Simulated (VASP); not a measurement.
# GaIr (R-3m) in VASP: further runs, part 2 of 2

VASP 6.6.1.

## (3) Electric field gradients, PBEsol (equal xy, yz and zx shear strains of +1 %)

Input file INCAR:

```
SYSTEM = GaIr
  ALGO = Normal
  EDIFF = 1E-8
  ENCUT = 520
  GGA = PS
  ISIF = 2
  ISMEAR = -1
  LASPH = .True.
  LCHARG = .False.
  LEFG = .True.
  LREAL = .False.
  LWAVE = .False.
  NBANDS = 18
  NELM = 60
  PREC = Accurate
  SIGMA = 0.05
```

Input file KPOINTS:

```
k-points
0
Gamma
  12 12 12
  0 0 0
```

Input file POSCAR:

```
GaIr
1.0
    3.0040000000      0.0150200000      0.0150200000
    0.0150200000      3.0040000000      0.0150200000
    0.0150200000      0.0150200000      3.0040000000
Ga Ir
1 1
Direct
    0.0000000000      0.0000000000      0.0000000000
    0.5000000000      0.5000000000      0.5000000000
```

Potentials or basis: VASP PAW PBE potentials, release 64 (Ga_d, Ir).

Run with:

```console
$ cat potpaw_PBE.64/Ga_d/POTCAR potpaw_PBE.64/Ir/POTCAR > POTCAR
$ mpirun -np 1 vasp_std > vasp.out
```

OUTCAR:

```text
SYSTEM = GaIr
   EDIFF = 1E-8
   ENCUT = 520
   GGA = PS
   ISIF = 2
   ISMEAR = -1
   LASPH = .True.
   LREAL = .False.
   NELM = 60
   PREC = Accurate

 ion  position               nearest neighbor table
   1  0.000  0.000  0.000-   2 2.59   2 2.59   2 2.59   2 2.59   2 2.59   2 2.59   2 2.63   2 2.63

   2  0.500  0.500  0.500-   1 2.59   1 2.59   1 2.59   1 2.59   1 2.59   1 2.59   1 2.63   1 2.63

  LATTYP: Found a trigonal (rhomboedric) cell.
 ALAT       =     3.0040750991
 COS(alpha) =     0.0100244988

  Lattice vectors:

 A1 = (   3.0040000000,   0.0150200000,   0.0150200000)
 A2 = (   0.0150200000,   3.0040000000,   0.0150200000)
 A3 = (   0.0150200000,   0.0150200000,   3.0040000000)

Analysis of symmetry for initial positions (statically):
=====================================================================
 Subroutine PRICEL returns:
 Original cell was already a primitive cell.

 Routine SETGRP: Setting up the symmetry group for a
 trigonal (rhombohedral) supercell.

 Subroutine GETGRP returns: Found 12 space group operations
 (whereof 12 operations were pure point group operations)
 out of a pool of 12 trial point group operations.

The static configuration has the point symmetry D_3d.

Analysis of symmetry for dynamics (positions and initial velocities):
=====================================================================
 Subroutine PRICEL returns:
 Original cell was already a primitive cell.

 Routine SETGRP: Setting up the symmetry group for a
 trigonal (rhombohedral) supercell.

[... 157 lines left out ...]

 k-point     1 :       0.0000    0.0000    0.0000
  band No.  band energies     occupation
      1      -5.5664      2.00000
      2      -5.5664      2.00000
      3      -5.3001      2.00000
      4      -5.3001      2.00000
      5      -5.2899      2.00000
      6      -3.0596      2.00000
[... 481 lines left out ...]
      5      -5.2984      2.00000
      6       0.6159      2.00000
[... 10 lines left out ...]
     17      23.5187      0.00000
     18      24.6785      0.00000

 [... further k-points ...]

------------------------ aborting loop because EDIFF is reached ----------------------------------------

  FORCE on cell =-STRESS in cart. coord.  units (eV):
  Direction    XX          YY          ZZ          XY          YZ          ZX
  --------------------------------------------------------------------------------------
  -------------------------------------------------------------------------------------
  Total        0.7932715      0.7932715      0.7932715     -0.1302531     -0.1302531     -0.1302531
  in kB       46.8883649     46.8883649     46.8883649     -7.6989443     -7.6989443     -7.6989443
  external PRESSURE =      46.8883649 kB  Pullay stress =       0.0000000 kB

 VOLUME and BASIS-vectors are now :
 -----------------------------------------------------------------------------
  energy-cutoff  :      520.00
  volume of cell :       27.11
      direct lattice vectors                 reciprocal lattice vectors
     3.004000000  0.015020000  0.015020000     0.332906043 -0.001656249 -0.001656249
     0.015020000  3.004000000  0.015020000    -0.001656249  0.332906043 -0.001656249
     0.015020000  0.015020000  3.004000000    -0.001656249 -0.001656249  0.332906043

 POSITION                                       TOTAL-FORCE (eV/Angst)
 -----------------------------------------------------------------------------------
      0.00000      0.00000      0.00000        -0.000000     -0.000000      0.000000
      1.51702      1.51702      1.51702         0.000000      0.000000     -0.000000
 -----------------------------------------------------------------------------------
    total drift:                               -0.000000      0.000000     -0.000000

  FREE ENERGIE OF THE ION-ELECTRON SYSTEM (eV)
  ---------------------------------------------------
  free  energy   TOTEN  =       -13.9828884945 eV

  energy  without entropy=      -13.9778593822  energy(sigma->0) =      -13.98037394

 Electric field gradients (V/A^2)
---------------------------------------------------------------------
 ion       V_xx      V_yy      V_zz      V_xy      V_xz      V_yz
---------------------------------------------------------------------
   1      -0.000    -0.000    -0.000     4.912     4.912     4.912
   2      -0.000    -0.000    -0.000     6.513     6.513     6.513
---------------------------------------------------------------------

 Electric field gradients after diagonalization (V/A^2)
 (convention: |V_zz| > |V_xx| > |V_yy|)
----------------------------------------------------------------------
 ion       V_xx      V_yy      V_zz     asymmetry (V_yy - V_xx)/ V_zz
----------------------------------------------------------------------
   1      -4.912    -4.912     9.825       0.000
   2      -6.513    -6.513    13.025       0.000
----------------------------------------------------------------------

           NMR quadrupolar parameters

 Cq : quadrupolar parameter    Cq=e*Q*V_zz/h
 eta: asymmetry parameters     (V_yy - V_xx)/ V_zz
 Q  : nuclear electric quadrupole moment in mb (millibarn)
----------------------------------------------------------------------
 ion       Cq(MHz)       eta       Q (mb)
----------------------------------------------------------------------
   1       0.024       0.000       1.000
   2       0.031       0.000       1.000
----------------------------------------------------------------------
```

OSZICAR:

```text
N       E                     dE             d eps       ncg     rms          rms(c)
DAV:   1     0.127522693295E+03    0.12752E+03   -0.11161E+04  7542   0.212E+03
DAV:   2    -0.602694122427E+01   -0.13355E+03   -0.12753E+03  6832   0.368E+02
DAV:   3    -0.144362977550E+02   -0.84094E+01   -0.83237E+01  7644   0.850E+01
DAV:   4    -0.145579807174E+02   -0.12168E+00   -0.12158E+00  7886   0.100E+01
DAV:   5    -0.145606432382E+02   -0.26625E-02   -0.26623E-02  8490   0.140E+00    0.130E+01
DAV:   6    -0.140782380153E+02    0.48241E+00   -0.16354E+00  7530   0.119E+01    0.415E+00
DAV:   7    -0.140071932050E+02    0.71045E-01   -0.12226E-01  9714   0.740E+00    0.270E+00
DAV:   8    -0.139840609080E+02    0.23132E-01   -0.26265E-02  9948   0.150E+00    0.335E-01
DAV:   9    -0.139828939717E+02    0.11669E-02   -0.20117E-03  8296   0.839E-01    0.457E-02
DAV:  10    -0.139828920500E+02    0.19217E-05   -0.11308E-04  8652   0.132E-01    0.239E-02
DAV:  11    -0.139828884505E+02    0.35995E-05   -0.18990E-05  8914   0.726E-02    0.237E-03
DAV:  12    -0.139828885682E+02   -0.11769E-06   -0.11262E-06  9478   0.140E-02    0.118E-03
DAV:  13    -0.139828884902E+02    0.77992E-07   -0.82061E-08  8032   0.384E-03    0.146E-04
DAV:  14    -0.139828884945E+02   -0.43228E-08   -0.38080E-09  4462   0.512E-04
   1 F= -.13982888E+02 E0= -.13980374E+02  d E =-.502911E-02
```

stdout:

```text
POSCAR found type information on POSCAR GaIr
 POSCAR found :  2 types and       2 ions
 scaLAPACK will be used
 -----------------------------------------------------------------------------
|                                                                             |
|                                                                             |
|     You enforced a specific xc type in the INCAR file but a different       |
|     I HOPE YOU KNOW WHAT YOU ARE DOING!                                     |
|                                                                             |
 -----------------------------------------------------------------------------

 LDA part: xc-table for (Slater+PW92), standard interpolation
 POSCAR, INCAR and KPOINTS ok, starting setup
 FFT: planning ... GRIDC
 FFT: planning ... GRID_SOFT
 FFT: planning ... GRID
 WAVECAR not read
 entering main loop
ion   1

ion   2
```

It took 35 s on 1 thread of Intel Xeon 8259CL, shared host; peak memory 0.22 GiB.

Results:

* Free energy: -13.9829 eV
* Pressure: 4.7 GPa
* Band gap on the k mesh: zero (bands 11 and 12 overlap by 0.77 eV)
* Largest electric field gradient by atom: Ga +9.8; Ir +13.0 V/Å²

Levels at points of the mesh, in eV from the Fermi level:
```
           k point  band 8  band 9  band 10  band 11  band 12  band 13  band 14  band 15
(0.00, 0.00, 0.00)   -5.32   -1.53    -1.53    -1.49     3.76     3.76     3.82     9.42
(0.50, 0.00, 0.00)   -4.99   -3.79    -3.70    -1.47     0.22     8.70    10.92    11.04
(0.50, 0.50, 0.00)   -3.63   -3.50    -2.71    -2.71    -0.22     2.85     3.57     8.36
(0.50, 0.50, 0.50)   -6.85   -1.71    -0.11    -0.11     3.27     3.52     3.52     6.30
```

Electric field gradients, principal values (V/Å²):
| atom | least | middle | greatest (by size) |
| --- | --- | --- | --- |
| 1 Ga | -4.912 | -4.912 | 9.825 |
| 2 Ir | -6.513 | -6.513 | 13.025 |

Caveat: the cell differs from its parent crystal (equal xy, yz and zx shear strains of +1 %); the cell stands under pressure; without QUAD_EFG the Cq values of the log hold for a quadrupole moment of 1 mb, not for the nuclei; the PAW data sets were made with another functional, which shifts forces and pressure a little; spin-orbit coupling is left out, which moves the levels of the heavy elements.
